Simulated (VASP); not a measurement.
# YZr (P-6m2) in VASP: further runs, part 2 of 2

VASP 6.6.1.

### 4 Single point, PBEsol

Contents of INCAR:

```
  PREC = Accurate
  ENCUT = 500
  EDIFF = 1E-6
  ISMEAR = -1
  SIGMA = 0.02
  LREAL = F
  LASPH = T
  NELM = 120
  ALGO = Normal
  ISIF = 2
  LWAVE = F
  LCHARG = F
  GGA = PS
  NBANDS = 18
  GGA_COMPAT = F
```

Contents of KPOINTS:

```
regular mesh
0
Gamma
  8 8 4
```

Contents of POSCAR:

```
YZr
1.0
    3.4235830000      0.0000000000      0.0000000000
   -1.7117915000      2.9649098500      0.0000000000
    0.0000000000      0.0000000000      5.4025870000
Y Zr
1 1
Direct
    0.6666670000      0.3333330000      0.5000000000
    0.3333330000      0.6666670000      0.0000000000
```

Potentials or basis: VASP PAW PBE potentials, release 64 (Y_sv, Zr_sv).

The run is started by

```
$ cat potpaw_PBE.64/Y_sv/POTCAR potpaw_PBE.64/Zr_sv/POTCAR > POTCAR
$ mpirun -np 1 vasp_std > vasp.out
```

OUTCAR:

```text
PREC = Accurate
   ENCUT = 500
   EDIFF = 1E-6
   ISMEAR = -1
   LREAL = F
   LASPH = T
   NELM = 120
   ISIF = 2
   GGA = PS

 ion  position               nearest neighbor table
   1  0.667  0.333  0.500-   2 3.35   2 3.35   2 3.35   2 3.35   2 3.35   2 3.35
   2  0.333  0.667  0.000-   1 3.35   1 3.35   1 3.35   1 3.35   1 3.35   1 3.35

  LATTYP: Found a hexagonal cell.
 ALAT       =     3.4235830000
 C/A-ratio  =     1.5780505394

  Lattice vectors:

[... 690 lines left out ...]

------------------------ aborting loop because EDIFF is reached ----------------------------------------

  FORCE on cell =-STRESS in cart. coord.  units (eV):
  Direction    XX          YY          ZZ          XY          YZ          ZX
  --------------------------------------------------------------------------------------
  -------------------------------------------------------------------------------------
  Total       -1.0193846     -1.0193846     -1.0775686      0.0000000      0.0000000      0.0000000
  in kB      -29.7820447    -29.7820447    -31.4819337      0.0000000      0.0000000      0.0000000
  external PRESSURE =     -30.3486743 kB  Pullay stress =       0.0000000 kB

 VOLUME and BASIS-vectors are now :
 -----------------------------------------------------------------------------
  energy-cutoff  :      500.00
  volume of cell :       54.84
      direct lattice vectors                 reciprocal lattice vectors
     3.423583000  0.000000000  0.000000000     0.292091648  0.168639192  0.000000000
    -1.711791500  2.964909850  0.000000000     0.000000000  0.337278383  0.000000000
     0.000000000  0.000000000  5.402587000     0.000000000  0.000000000  0.185096510

 POSITION                                       TOTAL-FORCE (eV/Angst)
 -----------------------------------------------------------------------------------
      1.71179      0.98830      2.70129         0.000000      0.000000      0.000000
     -0.00000      1.97661      0.00000        -0.000000     -0.000000      0.000000
 -----------------------------------------------------------------------------------
    total drift:                                0.001942     -0.001121      0.000000

  FREE ENERGIE OF THE ION-ELECTRON SYSTEM (eV)
  ---------------------------------------------------
  free  energy   TOTEN  =       -15.6427998927 eV

  energy  without entropy=      -15.6392955253  energy(sigma->0) =      -15.64104771
```

OSZICAR:

```text
N       E                     dE             d eps       ncg     rms          rms(c)
DAV:   1     0.148851193456E+03    0.14885E+03   -0.11523E+04  1088   0.118E+03
DAV:   2    -0.525219287392E+01   -0.15410E+03   -0.15151E+03  1298   0.321E+02
DAV:   3    -0.160446895061E+02   -0.10792E+02   -0.10650E+02  1890   0.568E+01
DAV:   4    -0.163509669038E+02   -0.30628E+00   -0.30592E+00  1286   0.949E+00
DAV:   5    -0.163608608196E+02   -0.98939E-02   -0.98849E-02  1614   0.122E+00    0.307E+01
DAV:   6    -0.157804650354E+02    0.58040E+00   -0.16198E+00  1336   0.682E+00    0.154E+01
DAV:   7    -0.157583460767E+02    0.22119E-01   -0.20993E+00  1374   0.500E+00    0.870E+00
DAV:   8    -0.156485950364E+02    0.10975E+00   -0.83819E-01  1530   0.284E+00    0.193E+00
DAV:   9    -0.156437468012E+02    0.48482E-02   -0.57909E-02  1238   0.172E+00    0.296E-01
DAV:  10    -0.156428232853E+02    0.92352E-03   -0.92334E-03  1556   0.387E-01    0.815E-02
DAV:  11    -0.156427956907E+02    0.27595E-04   -0.47653E-04  1286   0.102E-01    0.335E-02
DAV:  12    -0.156427992803E+02   -0.35896E-05   -0.11251E-05  1442   0.279E-02    0.115E-02
DAV:  13    -0.156427998927E+02   -0.61239E-06   -0.15145E-06   724   0.724E-03
   1 F= -.15642800E+02 E0= -.15641048E+02  d E =-.350437E-02
```

Wall time 82 s (1 thread of Intel Xeon 8259CL, shared host); peak memory 0.21 GiB.

Results:

| Quantity | Value |
| --- | --- |
| Free energy | -15.6428 eV |
| Pressure | -3.0 GPa |
| Band gap on the k mesh | zero (an odd number of electrons rules out a gap without spin polarisation) |

Levels at points of the mesh, in eV from the Fermi level:
| k point | band 8 | band 9 | band 10 | band 11 | band 12 | band 13 | band 14 | band 15 | band 16 | band 17 |
| --- | --- | --- | --- | --- | --- | --- | --- | --- | --- | --- |
| (0.00, 0.00, 0.00) | -21.84 | -5.05 | -2.30 | 1.16 | 1.16 | 1.24 | 1.67 | 2.33 | 2.33 | 2.39 |
| (0.50, 0.00, 0.00) | -21.99 | -1.96 | -1.71 | -1.34 | -0.02 | 1.03 | 1.27 | 1.93 | 4.32 | 5.56 |
| (0.00, 0.00, 0.50) | -21.84 | -3.53 | -3.36 | 0.27 | 1.00 | 1.00 | 1.05 | 1.52 | 1.52 | 3.85 |
| (0.50, 0.00, 0.50) | -22.00 | -2.17 | -2.06 | -0.49 | -0.15 | 1.38 | 1.94 | 2.01 | 3.23 | 4.39 |

Caveat: the cell stands under tension; the PAW data sets were made with another functional, which shifts forces and pressure a little.

### 5 Single point, PBEsol

Contents of INCAR:

```
PREC = Accurate ; ENCUT = 500
EDIFF = 1E-6 ; ISMEAR = -1
SIGMA = 0.02 ; LREAL = F
LASPH = T ; NELM = 120
ALGO = Normal ; ISIF = 2
LWAVE = F ; LCHARG = F
GGA = PS ; NBANDS = 18
GGA_COMPAT = F
```

Contents of KPOINTS:

```
Automatic mesh
0
Gamma
  9 9 5
```

POSCAR is that of step 4.

Potentials or basis: VASP PAW PBE potentials, release 64 (Y_sv, Zr_sv).

The run is started by

```
$ cat potpaw_PBE.64/Y_sv/POTCAR potpaw_PBE.64/Zr_sv/POTCAR > POTCAR
$ mpirun -np 1 vasp_std > vasp.out
```

OUTCAR:

```text
PREC = Accurate
   ENCUT = 500
   EDIFF = 1E-6
   ISMEAR = -1
   LREAL = F
   LASPH = T
   NELM = 120
   ISIF = 2
   GGA = PS

 ion  position               nearest neighbor table
   1  0.667  0.333  0.500-   2 3.35   2 3.35   2 3.35   2 3.35   2 3.35   2 3.35
   2  0.333  0.667  0.000-   1 3.35   1 3.35   1 3.35   1 3.35   1 3.35   1 3.35

  LATTYP: Found a hexagonal cell.
 ALAT       =     3.4235830000
 C/A-ratio  =     1.5780505394

  Lattice vectors:

 A1 = (   3.4235830000,   0.0000000000,   0.0000000000)
 A2 = (  -1.7117915000,   2.9649098500,   0.0000000000)
 A3 = (   0.0000000000,   0.0000000000,   5.4025870000)

Analysis of symmetry for initial positions (statically):
=====================================================================
 Subroutine PRICEL returns:
 Original cell was already a primitive cell.

 Routine SETGRP: Setting up the symmetry group for a
 hexagonal supercell.

 Subroutine GETGRP returns: Found 12 space group operations
 (whereof 12 operations were pure point group operations)
 out of a pool of 24 trial point group operations.

The static configuration has the point symmetry D_3h.

Analysis of symmetry for dynamics (positions and initial velocities):
=====================================================================
 Subroutine PRICEL returns:
 Original cell was already a primitive cell.

 Routine SETGRP: Setting up the symmetry group for a
 hexagonal supercell.

 Subroutine GETGRP returns: Found 12 space group operations
 (whereof 12 operations were pure point group operations)
 out of a pool of 24 trial point group operations.

The dynamic configuration has the point symmetry D_3h.

 Subroutine INISYM returns: Found 12 space group operations
 (whereof 12 operations are pure point group operations),
 and found     1 'primitive' translations

----------------------------------------------------------------------------------------

                                     Primitive cell

  volume of cell :      54.8396

  direct lattice vectors                    reciprocal lattice vectors
     3.423583000  0.000000000  0.000000000     0.292091648  0.168639192  0.000000000
    -1.711791500  2.964909850  0.000000000     0.000000000  0.337278383  0.000000000
     0.000000000  0.000000000  5.402587000     0.000000000  0.000000000  0.185096510

  length of vectors
     3.423583000  3.423583000  5.402587000     0.337278383  0.337278383  0.185096510

  position of ions in fractional coordinates (direct lattice)
     0.666667000  0.333333000  0.500000000
     0.333333000  0.666667000  0.000000000

  ion indices of the primitive-cell ions
   primitive index   ion index
                 1           1
                 2           2

----------------------------------------------------------------------------------------

 KPOINTS: Automatic mesh

Automatic generation of k-mesh.
 Grid dimensions read from file:
 generate k-points for:    9    9    5

 Generating k-lattice:

  Cartesian coordinates                     Fractional coordinates (reciprocal lattice)
     0.032454628  0.018737688  0.000000000     0.111111111 -0.000000000  0.000000000
     0.000000000  0.037475376  0.000000000     0.000000000  0.111111111  0.000000000
     0.000000000  0.000000000  0.037019302     0.000000000  0.000000000  0.200000000

  Length of vectors
     0.037475376  0.037475376  0.037019302

  Shift w.r.t. Gamma in fractional coordinates (k-lattice)
     0.000000000  0.000000000  0.000000000

 Subroutine IBZKPT returns following result:
 ===========================================

 Found     36 irreducible k-points:

 Following reciprocal coordinates:
            Coordinates               Weight
  0.000000  0.000000  0.000000      1.000000
  0.111111 -0.000000  0.000000      6.000000
  0.222222 -0.000000  0.000000      6.000000
  0.333333 -0.000000  0.000000      6.000000
  0.444444 -0.000000  0.000000      6.000000
  0.111111  0.111111  0.000000      6.000000
[... 16 lines left out ...]
  0.333333  0.222222  0.200000     24.000000
  0.333333  0.333333  0.200000      4.000000
 [... further k-points ...]
   k-points           NKPTS =     36   k-points in BZ     NKDIM =     36   number of bands    NBANDS=     18
   number of dos      NEDOS =    301   number of ions     NIONS =      2
   total plane-waves  NPLWV =  31360
   dimension x,y,z NGX =    28 NGY =   28 NGZ =   40
   dimension x,y,z NGXF=    56 NGYF=   56 NGZF=   80
   ions per type =               1   1
   NGX,Y,Z   is equivalent  to a cutoff of  13.60, 13.60, 12.31 a.u.
   NGXF,Y,Z  is equivalent  to a cutoff of  27.19, 27.19, 24.62 a.u.
 SYSTEM =  unknown system
   PREC   = accura    normal or accurate (medium, high low for compatibility)
   ISTART =      0    job   : 0-new  1-cont  2-samecut
   ICHARG =      2    charge: 1-file 2-atom 10-const
   ISPIN  =      1    spin polarized calculation?
   LNONCOLLINEAR =      F non collinear calculations
   LSORBIT =      F    spin-orbit coupling
   LASPH  =      T    aspherical Exc in radial PAW
   ENCUT  =  500.0 eV  36.75 Ry    6.06 a.u.   6.24  6.24  9.85*2*pi/ulx,y,z
   NELM   =    120;   NELMIN=  2; NELMDL= -5     # of ELM steps
   EDIFF  = 0.1E-05   stopping-criterion for ELM
   LREAL  =      F    real-space projection
   EDIFFG = 0.1E-04   stopping-criterion for IOM
   NSW    =      0    number of steps for IOM
   IBRION =     -1    ionic relax: 0-MD 1-quasi-New 2-CG
   NFREE  =      0    steps in history (QN), initial steepest desc. (CG)
   ISIF   =      2    stress and relaxation
   ISYM   =      2    0-nonsym 1-usesym 2-fastsym
   POTIM  = 0.5000    time-step for ionic-motion
   TEBEG  =    0.0;   TEEND  =   0.0 temperature during run
   PSTRESS=    0.0 pullay stress
   NELECT =      23.0000    total number of electrons
   NUPDOWN=      -1.0000    fix difference up-down
   EMIN   =  10.00;   EMAX   =-10.00  energy-range for DOS
   EFERMI =   0.00;   METHOD = LEGACY
   ISMEAR =    -1;   SIGMA  =   0.02  broadening in eV -4-tet -1-fermi 0-gaus
   EFERMI_NEDOS =   21; number of points for ismear=-14 and -15
   IALGO  =     38    algorithm
   IMIX   =      4    mixing-type and parameters
     AMIX     =   0.40;   BMIX     =  1.00
     AMIX_MAG =   1.60;   BMIX_MAG =  1.00
  volume/ion in A,a.u.               =      27.42       185.04
  Fermi-wavevector in a.u.,A,eV,Ry     =   1.225423  2.315714 20.431349  1.501662
  Thomas-Fermi vector in A             =   2.360462
   LORBIT       =      0    0 simple, 1 ext, 2 COOP (PROOUT), +10 PAW based schemes
   GGA     = PS    functional components
   LHFCALC =     F    Hartree Fock is set to
   AEXX    =    0.0000 exact exchange contribution
   IVDW    =     0    specifies the selected vdW correction
   LEPSILON=     F    determine dielectric tensor
   LRPA    =     F    only Hartree local field effects (RPA)
 non-spin polarized calculation
  energy-cutoff  :      500.00
  volume of cell :       54.84
 maximum number of plane-waves:      1411
 NGX is ok and might be reduce to    28
   NGX = 13   NGY = 13   NGZ = 19

 number of electron      22.9999999 magnetization

 Free energy of the ion-electron system (eV)
  ---------------------------------------------------
  ext. energy  EPLUGINS =         0.00000000
  ---------------------------------------------------
  free energy    TOTEN  =       -15.64448598 eV

  energy without entropy =      -15.63871718  energy(sigma->0) =      -15.64160158

 E-fermi :   5.3986     XC(G=0): -10.3678

 val. band max:        5.3970192236   @ k =   0.3333   0.2222   0.4000
 cond. band min:       5.4235720455   @ k =   0.3333  -0.0000   0.4000
 fundamental gap:      0.0265528219
 Fermi energy:         5.3986363229

 k-point     1 :       0.0000    0.0000    0.0000
  band No.  band energies     occupation
      1     -43.4375      2.00000
      2     -36.7202      2.00000
      3     -21.5510      2.00000
      4     -21.2361      2.00000
      5     -21.2361      2.00000
      6     -16.7432      2.00000
[... 10 lines left out ...]
     17       7.7955      0.00000
     18       7.7955      0.00000

 k-point     2 :       0.1111   -0.0000    0.0000
  band No.  band energies     occupation
      1     -43.4328      2.00000
      2     -36.7111      2.00000
      3     -21.5420      2.00000
      4     -21.2825      2.00000
      5     -21.2470      2.00000
      6     -16.7354      2.00000
[... 10 lines left out ...]
     17       7.7019      0.00000
     18       8.0819      0.00000
[... 442 lines left out ...]
 k-point    24 :       0.3333    0.3333    0.2000
  band No.  band energies     occupation
      1     -43.3919      2.00000
      2     -36.6321      2.00000
      3     -21.5103      2.00000
      4     -21.5060      2.00000
      5     -21.4665      2.00000
      6     -16.9072      2.00000
[... 10 lines left out ...]
     17       9.6254      0.00000
     18      10.3704      0.00000

 [... further k-points ...]
[... 5 lines left out ...]
  --------------------------------------------------------------------------------------
  -------------------------------------------------------------------------------------
  Total       -0.9925324     -0.9925324     -1.1949789      0.0000000      0.0000000      0.0000000
  in kB      -28.9975394    -28.9975394    -34.9121573      0.0000000      0.0000000      0.0000000
  external PRESSURE =     -30.9690787 kB  Pullay stress =       0.0000000 kB

 VOLUME and BASIS-vectors are now :
 -----------------------------------------------------------------------------
  energy-cutoff  :      500.00
  volume of cell :       54.84
      direct lattice vectors                 reciprocal lattice vectors
     3.423583000  0.000000000  0.000000000     0.292091648  0.168639192  0.000000000
    -1.711791500  2.964909850  0.000000000     0.000000000  0.337278383  0.000000000
     0.000000000  0.000000000  5.402587000     0.000000000  0.000000000  0.185096510

 POSITION                                       TOTAL-FORCE (eV/Angst)
 -----------------------------------------------------------------------------------
      1.71179      0.98830      2.70129        -0.000000     -0.000000      0.000000
     -0.00000      1.97661      0.00000         0.000000      0.000000      0.000000
 -----------------------------------------------------------------------------------
    total drift:                                0.001943     -0.001122      0.000000

  FREE ENERGIE OF THE ION-ELECTRON SYSTEM (eV)
  ---------------------------------------------------
  free  energy   TOTEN  =       -15.6444859831 eV

  energy  without entropy=      -15.6387171793  energy(sigma->0) =      -15.64160158
```

OSZICAR:

```text
N       E                     dE             d eps       ncg     rms          rms(c)
DAV:   1     0.148193945295E+03    0.14819E+03   -0.11811E+04  1296   0.118E+03
DAV:   2    -0.489689271389E+01   -0.15309E+03   -0.15069E+03  1560   0.321E+02
DAV:   3    -0.161051848128E+02   -0.11208E+02   -0.11131E+02  2328   0.570E+01
DAV:   4    -0.163590269781E+02   -0.25384E+00   -0.25371E+00  1580   0.926E+00
DAV:   5    -0.163649812306E+02   -0.59543E-02   -0.59529E-02  1950   0.996E-01    0.307E+01
DAV:   6    -0.157885625055E+02    0.57642E+00   -0.18986E+00  1592   0.691E+00    0.149E+01
DAV:   7    -0.157770593988E+02    0.11503E-01   -0.26607E+00  1622   0.495E+00    0.968E+00
DAV:   8    -0.156505503111E+02    0.12651E+00   -0.10507E+00  1928   0.304E+00    0.208E+00
DAV:   9    -0.156450104031E+02    0.55399E-02   -0.54869E-02  1434   0.176E+00    0.306E-01
DAV:  10    -0.156444832932E+02    0.52711E-03   -0.68185E-03  1948   0.376E-01    0.801E-02
DAV:  11    -0.156444807297E+02    0.25635E-05   -0.37823E-04  1572   0.952E-02    0.368E-02
DAV:  12    -0.156444865852E+02   -0.58554E-05   -0.17797E-05  1578   0.350E-02    0.114E-02
DAV:  13    -0.156444859831E+02    0.60207E-06   -0.56052E-07   938   0.643E-03
   1 F= -.15644486E+02 E0= -.15641602E+02  d E =-.576880E-02
```

stdout:

```text
POSCAR found type information on POSCAR Y Zr
 POSCAR found :  2 types and       2 ions
 scaLAPACK will be used
 -----------------------------------------------------------------------------
|                                                                             |
|                                                                             |
|     You enforced a specific xc type in the INCAR file but a different       |
|     I HOPE YOU KNOW WHAT YOU ARE DOING!                                     |
|                                                                             |
 -----------------------------------------------------------------------------

 LDA part: xc-table for (Slater+PW92), standard interpolation
 POSCAR, INCAR and KPOINTS ok, starting setup
 FFT: planning ... GRIDC
 FFT: planning ... GRID_SOFT
 FFT: planning ... GRID
 WAVECAR not read
 entering main loop
```

Run time: 65 s. Hardware: 1 thread of Intel Xeon 8259CL, shared host; peak memory 0.21 GiB.

What came out:

```yaml
Free_energy: -15.6445 eV
Pressure: -3.1 GPa
Band_gap_on_the_k_mesh: zero (an odd number of electrons rules out a gap without spin polarisation)
```

Stress tensor (GPa, compression positive):
```
-2.90  0.00  0.00
 0.00 -2.90  0.00
 0.00  0.00 -3.49
```

Levels at points of the mesh, in eV from the Fermi level:
```csv
k point,band 8,band 9,band 10,band 11,band 12,band 13,band 14,band 15,band 16,band 17
"(0.00, 0.00, 0.00)",-21.83,-5.05,-2.31,1.14,1.14,1.23,1.67,2.31,2.31,2.40
```

Caveat: the cell stands under tension; the PAW data sets were made with another functional, which shifts forces and pressure a little.

### 6 The runs side by side

| k mesh | gap on the mesh (eV) | pressure (GPa) |
| --- | --- | --- |
| 5 × 5 × 3 | none | -3.4 |
| 6 × 6 × 4 | none | -3.3 |
| 8 × 8 × 4 | none | -3.0 |
| 9 × 9 × 5 | none | -3.1 |

Alike in all rows: task single point; level PBEsol; potentials or basis VASP PAW PBE potentials, release 64 (Y_sv, Zr_sv); no spin polarisation; cell as given; cutoff (eV) 500; smearing fermi-dirac 0.02 eV.

Caveats: some runs use coarse meshes; the PAW data sets were made with another functional, which shifts forces and pressure a little; the cell stands under tension (at least some runs).

Absolute energies hang on the potentials; compare differences alone.
